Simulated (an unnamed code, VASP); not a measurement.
**Al9Ga4P11O48 (Al_P1) in two plane-wave programs**

Wanted: the spread between two codes on one cell, functional and k mesh. Of the first pair: The structure shown is the start of the unnamed-code relaxation below; VASP solves that cell, so the two are compared at the walk's first step.

Main program and level: unnamed code; plane waves, with VASP 6.6.1 beside it; PBEsol.

## (1) The structure

The cell holds 72 atoms: 9 Al, 4 Ga, 11 P and 48 O. Cell: a = 9.916 Å, b = 9.916 Å, c = 11.035 Å, α = 90.6°, β = 90.6°, γ = 60.3°. It derives from Al2GaP3O12 (Al2GaP3O12 (C2)). Nearest the centre at fractional (0.498, 0.732, 0.333): Al5 at 0.05 Å, O64 at 1.53 Å, O45 at 1.55 Å, O71 at 1.55 Å, O38 at 1.58 Å, Ga13 at 3.08 Å, Al6 at 3.11 Å, Al3 at 3.11 Å. The cell carries charge −1.

Structure file:

```xyz
72
Lattice="8.5754 -4.9779 -0.0427 8.5754 4.9779 -0.0427 -0.0839 0.0000 11.0343" Properties=species:S:1:pos:R:3 pbc="T T T"
Al    6.6270    1.1349    1.8282
Al    1.9409    1.1350    9.1441
Al    2.2895   -1.2961    1.8671
Al   14.7597   -1.3108    9.0707
Al   10.5014    1.1179    3.6137
Al   10.9028   -1.3040    1.7702
Al    6.2124   -1.2914    9.1747
Al    6.5893   -3.7984    1.7719
Al   10.5018    1.1311    9.1750
Ga    4.2521    0.1546    5.4473
Ga    8.5178    2.6408    5.5201
Ga    8.4957   -2.3130    5.4436
Ga   12.8140    0.2130    5.4413
P     4.1702    0.1925   11.0070
P     2.2171   -1.3036    7.3435
P     6.2659   -1.3015    3.6651
P     8.5197    2.6483   10.9504
P     6.5307    1.1534    7.2866
P     8.4970   -2.2935   10.9614
P     6.5784   -3.8248    7.3704
P    10.5578   -3.7968    3.6423
P    12.7766    0.1802   10.9265
P    10.8255   -1.3661    7.3338
P    14.8290   -1.3176    3.6396
O     5.5672    1.1971    6.1451
O     6.8194   -0.3900    2.5381
O     4.7640   -0.7575    9.9097
O     2.8859    1.2640    4.8752
O     1.7269   -0.3864    8.4631
O     3.7982   -0.7216    1.1428
O     5.4467    1.0707    0.5187
O     6.6795   -0.3037    7.8656
O     4.8403   -0.8643    4.0416
O     3.0937    1.1104   10.4560
O     1.7524   -0.2986    3.1362
O     3.6259   -0.8665    6.8862
O     9.9250    3.7219    6.1241
O    11.0707    2.1014    2.4730
O     8.9873    1.7095    9.8566
O     7.2126    3.7318    4.8367
O     5.9783    2.0336    8.4070
O     8.0358    1.7978    1.0879
O     9.6937    3.5856    0.4736
O    11.0276    2.1926    7.8655
O     9.1260    1.6339    4.1071
O     7.4009    3.5043   10.4450
O     6.1170    2.2313    3.1214
O     7.9625    1.6870    6.9203
O     9.8978   -1.2282    6.1094
O    11.1157   -2.8912    2.4789
O     9.0404   -3.2097    9.8983
O     7.2145   -1.2856    4.8864
O     6.0327   -2.9392    8.4499
O     8.0838   -3.2609    1.0731
O     9.7356   -1.4213    0.5013
O    10.9945   -2.7291    7.8927
O     9.1151   -3.2844    4.0892
O     7.3729   -1.4293   10.4906
O     6.1083   -2.7466    3.0671
O     7.9923   -3.3153    6.8709
O    14.1420    1.2383    6.0471
O    15.3683   -0.3809    2.4959
O    13.3253   -0.7817    9.8514
O    11.4863    1.1821    4.8031
O    10.3138   -0.4066    8.4025
O    12.3589   -0.7268    1.1131
O    14.0209    1.0434    0.4817
O    15.3026   -0.2999    7.8534
O    13.3979   -0.8191    4.0854
O    11.6299    1.0528   10.4510
O    10.3696   -0.2600    3.0306
O    12.1917   -0.8351    6.8932
```

## (2) the unnamed code: relaxation, PBEsol

The unnamed code runs on its default PAW (the set named soft_2) files.

The two programs are compared at the cell with which this relaxation starts, whose forces are those of its first step.

File input.yaml:

```yaml
crystal:
  lattice:
    - [4.28770641, -2.488974, -0.021359]
    - [4.28770641, 2.488974, -0.021359]
    - [-0.08386766, 0.0, 11.03430385]
  atoms:
    - { symbol: Al, position: [0.53742837, 1.00115911, 0.16742231] }
    - { symbol: Al, position: [-0.00115911, 0.46257163, 0.83257769] }
    - { symbol: Ga, position: [0.46687149, 0.53312851, 0.5] }
    - { symbol: P, position: [0.46866256, 0.53133744, 0.0] }
    - { symbol: P, position: [0.53622095, 0.00436425, 0.66739529] }
    - { symbol: P, position: [0.99563575, 0.46377905, 0.33260471] }
    - { symbol: O, position: [0.41491108, 0.90269527, 0.55667821] }
    - { symbol: O, position: [0.88023829, 0.7082051, 0.2316637] }
    - { symbol: O, position: [0.70861373, 0.41177823, 0.89753616] }
    - { symbol: O, position: [0.09730473, 0.58508892, 0.44332179] }
    - { symbol: O, position: [0.2917949, 0.11976171, 0.7683363] }
    - { symbol: O, position: [0.58822177, 0.29138627, 0.10246384] }
    - { symbol: O, position: [0.41696096, 0.8431612, 0.05038338] }
    - { symbol: O, position: [0.84192302, 0.73646143, 0.71622935] }
    - { symbol: O, position: [0.73524119, 0.39921406, 0.37217115] }
    - { symbol: O, position: [0.1568388, 0.58303904, 0.94961662] }
    - { symbol: O, position: [0.26353857, 0.15807698, 0.28377065] }
    - { symbol: O, position: [0.60078595, 0.26475881, 0.62782885] }
  supercell: [2, 2, 1]
  defects: [{ substitution: { at: 23, symbol: Al } }]
total_charge: -1
basis:
  ecutwfc: 420
  xc_grid: 2
hamiltonian:
  xc: pbesol
kpoints:
  mp_grid: { grid: [1, 1, 1], shift: [0.25, 0.25, 0.25] }
magnetization:
  spin_polarized: true
  initial_magnetization: 1
  spin_locking: { lock_magnetization: hard }
scf:
  occupations: { method: fixed }
  max_iter: 60
output:
  forces: true
  charged_corrections: { epsilon: [2.54, 2.5, 2.55], static_epsilon: [5.26, 4.93, 5.05] }
relax:
  f_tol: 0.02
  max_steps: 80
  random_displacement: { amplitude: 0.05, seed: 8370 }
checkpoint:
  write: "../qm1_M1.relax.run"
  compress: false
  write_wavefunctions: true
  write_every: 100000
```

Command:

```bash
$ dft run input.yaml --threads 4 --pin off --max-ram 7536MiB --backend cpu --events-out ev --progress --plain --runs-dir out
```

Numbers of over 12 decimals in the logs are rounded to 6 here.

Log:

```text
Engine: dft, aarch64-unknown-linux-gnu
Pseudopotentials: kind: paw
Pseudopotential: Al, paw, valence charge 3, recommended cutoff 420 eV (normal), Al.paw
Pseudopotential: Ga, paw, valence charge 13, recommended cutoff 420 eV (normal), Ga.paw
Pseudopotential: P, paw, valence charge 5, recommended cutoff 420 eV (normal), P.paw
Pseudopotential: O, paw, valence charge 6, recommended cutoff 420 eV (normal), O.paw
Functional definition: PBEsol
  exchange = pbesol_x
  correlation = pbesol_c
Crystal: 72 atoms, lattice volume = 942.028 Å³
Basis set: ecut = 420 eV, 18429 PW (Γ), exchange–correlation on 144×144×150 points (8 copies of the dense FFT grid, shifted against one another)
Bands: 284, of which v1, the nominal top of the filled ones, is band 212 counted from 1 (211 counted from 0)
Symmetry: 1 space group operations
k-points: 1
Non-local potential: Al, projectors of the file, l = 0: 2, l = 1: 2, l = 2: 1
Non-local potential: Ga, projectors of the file, l = 0: 2, l = 1: 2, l = 2: 3, l = 3: 1
Non-local potential: P, projectors of the file, l = 0: 2, l = 1: 2, l = 2: 2
Non-local potential: O, projectors of the file, l = 0: 2, l = 1: 2, l = 2: 1
PAW form: soft (Blöchl's): semilocal exchange-correlation on the pseudo side does not see the compensation charge
PAW frozen core: Al, regenerated for the run's functional, and the local potential with it (the file was generated under x = pbe(κ = 0.804, μ = 0.219515), c = pbe(β = 0.066725))
PAW frozen core: Ga, regenerated for the run's functional, and the local potential with it (the file was generated under x = pbe(κ = 0.804, μ = 0.219515), c = pbe(β = 0.066725))
PAW frozen core: P, regenerated for the run's functional, and the local potential with it (the file was generated under x = pbe(κ = 0.804, μ = 0.219515), c = pbe(β = 0.066725))
PAW frozen core: O, regenerated for the run's functional, and the local potential with it (the file was generated under x = pbe(κ = 0.804, μ = 0.219515), c = pbe(β = 0.066725))
PAW one-centre angular grid: Al, 110 points (default); XC on 64 Gauss nodes
PAW one-centre angular grid: Ga, 590 points (default); XC on 64 Gauss nodes
PAW one-centre angular grid: P, 110 points (default); XC on 64 Gauss nodes
PAW one-centre angular grid: O, 110 points (default); XC on 64 Gauss nodes
Initial density: superposition of atomic densities (chi_scale 0.1, normalization cell, long waves 9 % of neutral atoms scaled as one to the charged cell's electrons (reshape's long-wave potential 1.09 eV rms, cloud 1.88 Å wide))
Starting moments: Σ|m| = 1 μB on 72 of 72 sites
Initial wavefunctions: pseudopotential atomic-orbital guess
Functional: x = pbesol(κ = 0.804, μ = 0.123457), c = pbesol(β = 0.046)
SCF iter   1: F=—  HF=-54837.722152 eV  |F-HF|=—  |Δ(HF+E_count)|=         —  Δρ=5.75e-2 (↑5.74e-2 ↓5.75e-2)  dr2=1.24e2  dr2_m=1.75e-1  M=1.000 μB ∫|m|=1.041 μB  β_m=0.30  ethr=3.10e-3  ⟨swp⟩=5.0  Hψ=2032  notcnv=0  defer=138
preconditioner: auto → Resta (q_TF=auto, 2.387 Å⁻¹)  ε∞=2.9  [insulator: Δε(μ)=0.049 eV  Ē_g=18.180 eV  n_scr=218 (ndim 8)  ℏωp=24.9 eV  f_vac=0.029  ε∞_Penn≈2.9]
spin=Collinear: Resta preconditioning applied to the charge; magnetization (m = ρ↑ − ρ↓) channel mixes plain (no charge-response kernel on spin).
SCF iter   2: F=—  HF=-54808.800168 eV  |F-HF|=—  |Δ(HF+E_count)|=    2.89e1  Δρ=3.30e-2 (↑2.96e-2 ↓3.30e-2)  dr2=3.17e1  dr2_m=5.47e-1  M=1.000 μB ∫|m|=1.081 μB  β_m=0.42  ethr=3.10e-3  ⟨swp⟩=3.0  Hψ=1021  notcnv=0  defer=140
SCF iter   3: F=—  HF=-54801.460137 eV  |F-HF|=—  |Δ(HF+E_count)|=    7.34e0  Δρ=2.28e-2 (↑1.43e-2 ↓2.28e-2)  dr2=8.85e0  dr2_m=5.13e-1  M=1.000 μB ∫|m|=1.107 μB  β_m=0.42  ethr=3.10e-3  ⟨swp⟩=3.5  Hψ=876  notcnv=0  defer=140
SCF iter   4: F=—  HF=-54800.020570 eV  |F-HF|=—  |Δ(HF+E_count)|=    1.44e0  Δρ=1.21e-2 (↑8.15e-3 ↓1.21e-2)  dr2=2.36e0  dr2_m=1.62e-1  M=1.000 μB ∫|m|=1.077 μB  β_m=0.46  ethr=2.09e-3  ⟨swp⟩=3.0  Hψ=935  notcnv=0  defer=139
SCF iter   5: F=—  HF=-54799.820408 eV  |F-HF|=—  |Δ(HF+E_count)|=   2.00e-1  Δρ=1.45e-2 (↑3.61e-3 ↓1.45e-2)  dr2=2.35e0  dr2_m=3.81e-1  M=1.000 μB ∫|m|=1.102 μB  β_m=0.41  ethr=5.57e-4  ⟨swp⟩=3.0  Hψ=853  notcnv=0  defer=141
SCF iter   6: F=—  HF=-54799.773852 eV  |F-HF|=—  |Δ(HF+E_count)|=   4.66e-2  Δρ=7.22e-3 (↑1.88e-3 ↓7.22e-3)  dr2=5.99e-1  dr2_m=9.13e-2  M=1.000 μB ∫|m|=1.095 μB  β_m=0.38  ethr=5.54e-4  ⟨swp⟩=3.0  Hψ=689  notcnv=0  defer=141
SCF iter   7: F=—  HF=-54799.761559 eV  |F-HF|=—  |Δ(HF+E_count)|=   1.23e-2  Δρ=5.37e-3 (↑1.06e-3 ↓5.37e-3)  dr2=2.69e-1  dr2_m=5.86e-2  M=1.000 μB ∫|m|=1.091 μB  β_m=0.39  ethr=1.42e-4  ⟨swp⟩=3.0  Hψ=694  notcnv=0  defer=141
[...]
--- Relaxed structure (10 steps of the walk, 9 accepted, 0 SCFs on fresh bases) ---
  F+E_penalty+E_count = -54805.13637221 eV   max|allowed force component| = 1.162e-2 eV/Å
  atoms:
    - { symbol: Al, position: [0.261182, 0.511885, 0.174991] }
    - { symbol: Al, position: [0.00289825, 0.233816, 0.832637] }
    - { symbol: Ga, position: [0.235903, 0.265469, 0.501324] }
    - { symbol: P, position: [0.232148, 0.274972, 0.00254959] }
    - { symbol: P, position: [0.268775, -0.000781147, 0.666657] }
    - { symbol: P, position: [0.497452, 0.238794, 0.332751] }
    - { symbol: O, position: [0.205141, 0.451066, 0.560242] }
    - { symbol: O, position: [0.434877, 0.361641, 0.232706] }
    - { symbol: O, position: [0.353956, 0.215360, 0.900978] }
    - { symbol: O, position: [0.052870, 0.290988, 0.441579] }
    - { symbol: O, position: [0.149186, 0.062515, 0.769879] }
    - { symbol: O, position: [0.290336, 0.154190, 0.103637] }
    - { symbol: O, position: [0.205462, 0.430441, 0.054367] }
    - { symbol: O, position: [0.416821, 0.376126, 0.719009] }
    - { symbol: O, position: [0.370340, 0.203484, 0.374539] }
    - { symbol: O, position: [0.077912, 0.299765, 0.948625] }
    - { symbol: O, position: [0.145153, 0.070779, 0.286382] }
    - { symbol: O, position: [0.304861, 0.126702, 0.625617] }
    - { symbol: Al, position: [0.278799, 0.998665, 0.165762] }
    - { symbol: Al, position: [-0.00381019, 0.737034, 0.832461] }
    - { symbol: Ga, position: [0.226282, 0.766192, 0.495607] }
    - { symbol: P, position: [0.232131, 0.771017, 0.000262269] }
    - { symbol: P, position: [0.261937, 0.507250, 0.670160] }
    - { symbol: Al, position: [0.498469, 0.713787, 0.330209] }
    - { symbol: O, position: [0.201839, 0.949840, 0.560265] }
    - { symbol: O, position: [0.453865, 0.851348, 0.216941] }
    - { symbol: O, position: [0.355570, 0.703913, 0.900097] }
    - { symbol: O, position: [0.033216, 0.795434, 0.450701] }
    - { symbol: O, position: [0.139457, 0.561292, 0.771142] }
    - { symbol: O, position: [0.285188, 0.654903, 0.104800] }
    - { symbol: O, position: [0.209098, 0.927224, 0.047336] }
    - { symbol: O, position: [0.420505, 0.865934, 0.717789] }
    - { symbol: O, position: [0.343148, 0.686330, 0.365694] }
    - { symbol: O, position: [0.076449, 0.799006, 0.947421] }
    - { symbol: O, position: [0.119047, 0.581802, 0.287510] }
    - { symbol: O, position: [0.287011, 0.641470, 0.631975] }
    - { symbol: Al, position: [0.779940, 0.490341, 0.169088] }
    - { symbol: Al, position: [0.499162, 0.237497, 0.833117] }
    - { symbol: Ga, position: [0.739110, 0.270441, 0.493466] }
    - { symbol: P, position: [0.742651, 0.262044, -0.00344828] }
    - { symbol: P, position: [0.767511, 0.00882424, 0.665387] }
    - { symbol: P, position: [1.008851, 0.225575, 0.329571] }
[...]
- { symbol: Al, position: [0.768044, 1.001634, 0.167374] }
    - { symbol: Al, position: [0.500234, 0.728979, 0.833489] }
    - { symbol: Ga, position: [0.718806, 0.775374, 0.501825] }
    - { symbol: P, position: [0.735186, 0.763207, 0.00249704] }
    - { symbol: P, position: [0.770093, 0.504926, 0.667678] }
    - { symbol: P, position: [0.986704, 0.736071, 0.337160] }
[...]
- { symbol: O, position: [0.646615, 0.558478, 0.767861] }
    - { symbol: O, position: [0.799147, 0.640489, 0.102195] }
    - { symbol: O, position: [0.706694, 0.920003, 0.053455] }
    - { symbol: O, position: [0.918709, 0.875483, 0.717459] }
    - { symbol: O, position: [0.852920, 0.707501, 0.371937] }
    - { symbol: O, position: [0.580515, 0.788025, 0.950014] }
    - { symbol: O, position: [0.654412, 0.539004, 0.286730] }
    - { symbol: O, position: [0.799560, 0.637336, 0.630041] }
```

Elapsed: 4.3 min, on 4 threads of Arm Neoverse V2, shared host; peak memory 3 GiB.

In the SCF lines HF is the Harris–Foulkes energy and dr2 the Hartree energy of the density residual, in eV; the loop may stop once dr2 is under the threshold and the program's other checks hold. Hψ counts applications of the Hamiltonian.

[end of part 1 of 2]

[Lines on the potential files, build, host, timing and source positions are cut from VASP's logs without a mark.]

[Logs are printed without paths, hosts, clocks, repeated set-up lines and the standing remarks that a program may print on its own settings, such as how far it seeks lower states.]

[Hosts, paths, dates, database ids (printed as entryN), source tags and the programs' standing remarks are cut or masked in the printed files.]

[VASP runs that did not converge can be left out without a line of their own.]
